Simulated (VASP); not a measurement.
# Hf5Pb (P4/mmm) in VASP: single point with PBEsol

Aim: the single point of Hf5Pb with PBEsol.

All numbers are computed with VASP 6.6.1; they aren't measurements. Logs are shortened: lines on timing, memory, paths and dates and some standing lists are left out, and cuts for length are marked.

## Step 1: The cell of the first run

It takes space group P4/mmm (No. 123, tetragonal). Conventional cell: a = 3.187 Å, b = 3.187 Å, c = 13.498 Å, α = 90.00°, β = 90.00°, γ = 90.00°. Hf (site symmetry 4mm) has 12 Hf at 3.11 to 3.19 Å within 4.1 Å. Hf (site symmetry 4mm) has 8 Hf at 3.11 to 3.19 Å and 4 Pb at 3.27 Å within 4.1 Å. Within 4.2 Å of Hf (site symmetry 4/mmm) lie 12 Hf at 3.17 to 3.19 Å. Within 4.2 Å of Pb (site symmetry 4/mmm) lie 4 Pb at 3.19 Å and 8 Hf at 3.27 Å.

## Step 2: Single point, PBEsol

Contents of INCAR:

```
SYSTEM = Hf5Pb
PREC = Accurate
ENCUT = 520
EDIFF = 1E-7
ISMEAR = -1
SIGMA = 0.15
LREAL = .FALSE.
LASPH = .TRUE.
NELM = 80
ALGO = Normal
ISIF = 2
LWAVE = .FALSE.
LCHARG = .FALSE.
GGA = PS
NBANDS = 41
```

Contents of KPOINTS:

```
Automatic mesh
0
G
  7 7 2
  0 0 0
```

Contents of POSCAR:

```
Hf5Pb
1.0
    3.1866360000      0.0000000000      0.0000000000
    0.0000000000      3.1866360000      0.0000000000
    0.0000000000      0.0000000000     13.4984900000
Hf Pb
5 1
Direct
    0.5000000000      0.5000000000      0.3344820000
    0.5000000000      0.5000000000      0.6655180000
    0.0000000000      0.0000000000      0.1759870000
    0.0000000000      0.0000000000      0.8240130000
    0.0000000000      0.0000000000      0.5000000000
    0.5000000000      0.5000000000      0.0000000000
```

Potentials or basis: VASP PAW PBE potentials, release 64 (Hf_pv, Pb_d).

Command:

```sh
$ cat potpaw_PBE.64/Hf_pv/POTCAR potpaw_PBE.64/Pb_d/POTCAR > POTCAR
$ mpirun -np 1 vasp_std > vasp.out
```

OUTCAR:

```text
SYSTEM = Hf5Pb
   PREC = Accurate
   ENCUT = 520
   EDIFF = 1E-7
   ISMEAR = -1
   LREAL = .FALSE.
   LASPH = .TRUE.
   NELM = 80
   ISIF = 2
   GGA = PS

 ion  position               nearest neighbor table
   1  0.500  0.500  0.334-   3 3.11   3 3.11   3 3.11   3 3.11   5 3.17   5 3.17   5 3.17   5 3.17

   2  0.500  0.500  0.666-   4 3.11   4 3.11   4 3.11   4 3.11   5 3.17   5 3.17   5 3.17   5 3.17

   3  0.000  0.000  0.176-   1 3.11   1 3.11   1 3.11   1 3.11   6 3.27   6 3.27   6 3.27   6 3.27

   4  0.000  0.000  0.824-   2 3.11   2 3.11   2 3.11   2 3.11   6 3.27   6 3.27   6 3.27   6 3.27

   5  0.000  0.000  0.500-   1 3.17   2 3.17   1 3.17   2 3.17   1 3.17   2 3.17   1 3.17   2 3.17

   6  0.500  0.500  0.000-   3 3.27   4 3.27   3 3.27   4 3.27   3 3.27   4 3.27   3 3.27   4 3.27

  LATTYP: Found a simple tetragonal cell.
 ALAT       =     3.1866360000
 C/A-ratio  =     4.2359685888

  Lattice vectors:

 A1 = (   3.1866360000,   0.0000000000,   0.0000000000)
 A2 = (   0.0000000000,   3.1866360000,   0.0000000000)
 A3 = (   0.0000000000,   0.0000000000,  13.4984900000)

Analysis of symmetry for initial positions (statically):
=====================================================================
 Subroutine PRICEL returns:
 Original cell was already a primitive cell.

 Routine SETGRP: Setting up the symmetry group for a
 simple tetragonal supercell.

 Subroutine GETGRP returns: Found 16 space group operations
 (whereof 16 operations were pure point group operations)
 out of a pool of 16 trial point group operations.

The static configuration has the point symmetry D_4h.

Analysis of symmetry for dynamics (positions and initial velocities):
=====================================================================
 Subroutine PRICEL returns:
 Original cell was already a primitive cell.

 Routine SETGRP: Setting up the symmetry group for a
 simple tetragonal supercell.

 Subroutine GETGRP returns: Found 16 space group operations
 (whereof 16 operations were pure point group operations)
 out of a pool of 16 trial point group operations.

The dynamic configuration has the point symmetry D_4h.

 Subroutine INISYM returns: Found 16 space group operations
 (whereof 16 operations are pure point group operations),
 and found     1 'primitive' translations

----------------------------------------------------------------------------------------

                                     Primitive cell

  volume of cell :     137.0724

  direct lattice vectors                    reciprocal lattice vectors
     3.186636000  0.000000000  0.000000000     0.313810551  0.000000000  0.000000000
     0.000000000  3.186636000  0.000000000     0.000000000  0.313810551  0.000000000
     0.000000000  0.000000000 13.498490000     0.000000000  0.000000000  0.074082360

  length of vectors
     3.186636000  3.186636000 13.498490000     0.313810551  0.313810551  0.074082360

  position of ions in fractional coordinates (direct lattice)
     0.500000000  0.500000000  0.334482000
     0.500000000  0.500000000  0.665518000
     0.000000000  0.000000000  0.175987000
     0.000000000  0.000000000  0.824013000
     0.000000000  0.000000000  0.500000000
     0.500000000  0.500000000  0.000000000

  ion indices of the primitive-cell ions
   primitive index   ion index
                 1           1
                 2           2
                 3           3
                 4           4
                 5           5
                 6           6

----------------------------------------------------------------------------------------

 KPOINTS: Automatic mesh

Automatic generation of k-mesh.
 Grid dimensions read from file:
 generate k-points for:    7    7    2

 Generating k-lattice:

  Cartesian coordinates                     Fractional coordinates (reciprocal lattice)
     0.044830079  0.000000000  0.000000000     0.142857143  0.000000000  0.000000000
     0.000000000  0.044830079  0.000000000     0.000000000  0.142857143  0.000000000
     0.000000000  0.000000000  0.037041180     0.000000000  0.000000000  0.500000000

  Length of vectors
     0.044830079  0.044830079  0.037041180

  Shift w.r.t. Gamma in fractional coordinates (k-lattice)
     0.000000000  0.000000000  0.000000000

 Subroutine IBZKPT returns following result:
 ===========================================

 Found     20 irreducible k-points:

 Following reciprocal coordinates:
            Coordinates               Weight
  0.000000  0.000000  0.000000      1.000000
  0.142857  0.000000  0.000000      4.000000
  0.285714  0.000000  0.000000      4.000000
  0.428571  0.000000  0.000000      4.000000
  0.142857  0.142857  0.000000      4.000000
  0.285714  0.142857  0.000000      8.000000
[... 12 lines left out ...]
  0.428571  0.285714  0.500000      8.000000
  0.428571  0.428571  0.500000      4.000000
   k-points           NKPTS =     20   k-points in BZ     NKDIM =     20   number of bands    NBANDS=     41
   number of dos      NEDOS =    301   number of ions     NIONS =      6
   total plane-waves  NPLWV =  57600
   dimension x,y,z NGX =    24 NGY =   24 NGZ =  100
   dimension x,y,z NGXF=    48 NGYF=   48 NGZF=  200
   ions per type =               5   1
   NGX,Y,Z   is equivalent  to a cutoff of  12.52, 12.52, 12.32 a.u.
   NGXF,Y,Z  is equivalent  to a cutoff of  25.04, 25.04, 24.63 a.u.
 SYSTEM =  Hf5Pb
   PREC   = accura    normal or accurate (medium, high low for compatibility)
   ISTART =      0    job   : 0-new  1-cont  2-samecut
   ICHARG =      2    charge: 1-file 2-atom 10-const
   ISPIN  =      1    spin polarized calculation?
   LNONCOLLINEAR =      F non collinear calculations
   LSORBIT =      F    spin-orbit coupling
   LASPH  =      T    aspherical Exc in radial PAW
   ENCUT  =  520.0 eV  38.22 Ry    6.18 a.u.   5.93  5.93 25.10*2*pi/ulx,y,z
   NELM   =     80;   NELMIN=  2; NELMDL= -5     # of ELM steps
   EDIFF  = 0.1E-06   stopping-criterion for ELM
   LREAL  =      F    real-space projection
   EDIFFG = 0.1E-05   stopping-criterion for IOM
   NSW    =      0    number of steps for IOM
   IBRION =     -1    ionic relax: 0-MD 1-quasi-New 2-CG
   NFREE  =      0    steps in history (QN), initial steepest desc. (CG)
   ISIF   =      2    stress and relaxation
   ISYM   =      2    0-nonsym 1-usesym 2-fastsym
   POTIM  = 0.5000    time-step for ionic-motion
   TEBEG  =    0.0;   TEEND  =   0.0 temperature during run
   PSTRESS=    0.0 pullay stress
   NELECT =      64.0000    total number of electrons
   NUPDOWN=      -1.0000    fix difference up-down
   EMIN   =  10.00;   EMAX   =-10.00  energy-range for DOS
   EFERMI =   0.00;   METHOD = LEGACY
   ISMEAR =    -1;   SIGMA  =   0.15  broadening in eV -4-tet -1-fermi 0-gaus
   EFERMI_NEDOS =   21; number of points for ismear=-14 and -15
   IALGO  =     38    algorithm
   IMIX   =      4    mixing-type and parameters
     AMIX     =   0.40;   BMIX     =  1.00
     AMIX_MAG =   1.60;   BMIX_MAG =  1.00
  volume/ion in A,a.u.               =      22.85       154.17
  Fermi-wavevector in a.u.,A,eV,Ry     =   1.270042  2.400032 21.946292  1.613007
  Thomas-Fermi vector in A             =   2.403051
   LORBIT       =      0    0 simple, 1 ext, 2 COOP (PROOUT), +10 PAW based schemes
   GGA     = PS    functional components
   LHFCALC =     F    Hartree Fock is set to
   AEXX    =    0.0000 exact exchange contribution
   IVDW    =     0    specifies the selected vdW correction
   LEPSILON=     F    determine dielectric tensor
   LRPA    =     F    only Hartree local field effects (RPA)
 non-spin polarized calculation
  energy-cutoff  :      520.00
  volume of cell :      137.07
 maximum number of plane-waves:      3724
 NGX is ok and might be reduce to    24
   NGX = 11   NGY = 11   NGZ = 51

 number of electron      63.9999998 magnetization

 Free energy of the ion-electron system (eV)
  ---------------------------------------------------
  ext. energy  EPLUGINS =         0.00000000
  ---------------------------------------------------
  free energy    TOTEN  =       -56.60450514 eV

  energy without entropy =      -56.13521024  energy(sigma->0) =      -56.36985769

 E-fermi :   5.6052     XC(G=0): -11.3691

 val. band max:        5.6001998117   @ k =   0.1429   0.0000   0.5000
 cond. band min:       5.6473044800   @ k =   0.2857   0.0000   0.5000
 fundamental gap:      0.0471046683
 Fermi energy:         5.6051957854

 k-point     1 :       0.0000    0.0000    0.0000
  band No.  band energies     occupation
      1     -25.3509      2.00000
      2     -25.3453      2.00000
      3     -24.9821      2.00000
      4     -24.9821      2.00000
      5     -24.9815      2.00000
      6     -24.9815      2.00000
[... 33 lines left out ...]
     40       8.5006      0.00000
     41       8.5006      0.00000

 k-point     2 :       0.1429    0.0000    0.0000
  band No.  band energies     occupation
      1     -25.3362      2.00000
      2     -25.3353      2.00000
      3     -25.0903      2.00000
      4     -25.0743      2.00000
      5     -24.9719      2.00000
      6     -24.9715      2.00000
[... 33 lines left out ...]
     40       8.0989      0.00000
     41       8.4208      0.00000

 k-point     3 :       0.2857    0.0000    0.0000
  band No.  band energies     occupation
      1     -25.3257      2.00000
      2     -25.3174      2.00000
      3     -25.2667      2.00000
      4     -25.2604      2.00000
      5     -24.9507      2.00000
      6     -24.9490      2.00000
[... 33 lines left out ...]
     40       7.6114      0.00000
     41       7.8746      0.00000

 k-point     4 :       0.4286    0.0000    0.0000
  band No.  band energies     occupation
      1     -25.4068      2.00000
      2     -25.3996      2.00000
      3     -25.3342      2.00000
      4     -25.3215      2.00000
      5     -25.0170      2.00000
      6     -24.9786      2.00000
[... 649 lines left out ...]
     40       7.7903      0.00000
     41       8.3429      0.00000

 k-point    19 :       0.4286    0.2857    0.5000
  band No.  band energies     occupation
      1     -25.3592      2.00000
      2     -25.3592      2.00000
      3     -25.2697      2.00000
      4     -25.2665      2.00000
      5     -25.1877      2.00000
      6     -25.1873      2.00000
[... 33 lines left out ...]
     40       7.9343      0.00000
     41       8.8078      0.00000

 k-point    20 :       0.4286    0.4286    0.5000
  band No.  band energies     occupation
      1     -25.3491      2.00000
      2     -25.3472      2.00000
      3     -25.3468      2.00000
      4     -25.3427      2.00000
      5     -25.1983      2.00000
      6     -25.1962      2.00000
[... 33 lines left out ...]
     40       8.0838      0.00000
     41       9.5150      0.00000

------------------------ aborting loop because EDIFF is reached ----------------------------------------

  FORCE on cell =-STRESS in cart. coord.  units (eV):
  Direction    XX          YY          ZZ          XY          YZ          ZX
  --------------------------------------------------------------------------------------
  -------------------------------------------------------------------------------------
  Total       -2.8664568     -2.8664568     -1.9204027      0.0000000      0.0000000      0.0000000
  in kB      -33.5047116    -33.5047116    -22.4467144      0.0000000      0.0000000      0.0000000
  external PRESSURE =     -29.8187125 kB  Pullay stress =       0.0000000 kB

 VOLUME and BASIS-vectors are now :
 -----------------------------------------------------------------------------
  energy-cutoff  :      520.00
  volume of cell :      137.07
      direct lattice vectors                 reciprocal lattice vectors
     3.186636000  0.000000000  0.000000000     0.313810551  0.000000000  0.000000000
     0.000000000  3.186636000  0.000000000     0.000000000  0.313810551  0.000000000
     0.000000000  0.000000000 13.498490000     0.000000000  0.000000000  0.074082360

 POSITION                                       TOTAL-FORCE (eV/Angst)
 -----------------------------------------------------------------------------------
      1.59332      1.59332      4.51500        -0.000000      0.000000      0.090327
      1.59332      1.59332      8.98349         0.000000      0.000000     -0.090327
      0.00000      0.00000      2.37556        -0.000000     -0.000000      0.179164
      0.00000      0.00000     11.12293        -0.000000     -0.000000     -0.179164
      0.00000      0.00000      6.74925        -0.000000     -0.000000      0.000000
      1.59332      1.59332      0.00000        -0.000000     -0.000000      0.000000
 -----------------------------------------------------------------------------------
    total drift:                                0.000000     -0.000000     -0.000000

  FREE ENERGIE OF THE ION-ELECTRON SYSTEM (eV)
  ---------------------------------------------------
  free  energy   TOTEN  =       -56.6045051359 eV

  energy  without entropy=      -56.1352102409  energy(sigma->0) =      -56.36985769
```

Wall time 69 s (1 thread of Intel Xeon Platinum 8559C (Emerald Rapids), shared host); peak memory 0.28 GiB.

Results:

```yaml
Free_energy: -56.6045 eV
Pressure: -3.0 GPa
Largest_force: 0.179 eV/Å
Band_gap_on_the_k_mesh: zero (band 32 reaches 6.71 eV, above the bottom of band 33 at 4.88 eV)
```

Forces on the atoms (eV/Å):
```
Hf   0.000  0.000  0.090
Hf   0.000  0.000 -0.090
Hf   0.000  0.000  0.179
Hf   0.000  0.000 -0.179
Hf   0.000  0.000  0.000
Pb   0.000  0.000  0.000
```

Levels at points of the mesh, in eV from the Fermi level:
```
           k point  band 28  band 29  band 30  band 31  band 32  band 33  band 34  band 35
(0.00, 0.00, 0.00)    -1.73    -1.11    -0.88     0.18     1.11     1.46     1.46     1.52
(0.00, 0.00, 0.50)    -1.72    -1.07    -0.89     0.19     1.10     1.31     1.31     1.60
```

Caveat: the PAW data sets were made with another functional, which shifts forces and pressure a little; spin-orbit coupling is left out, which moves the levels of the heavy elements.
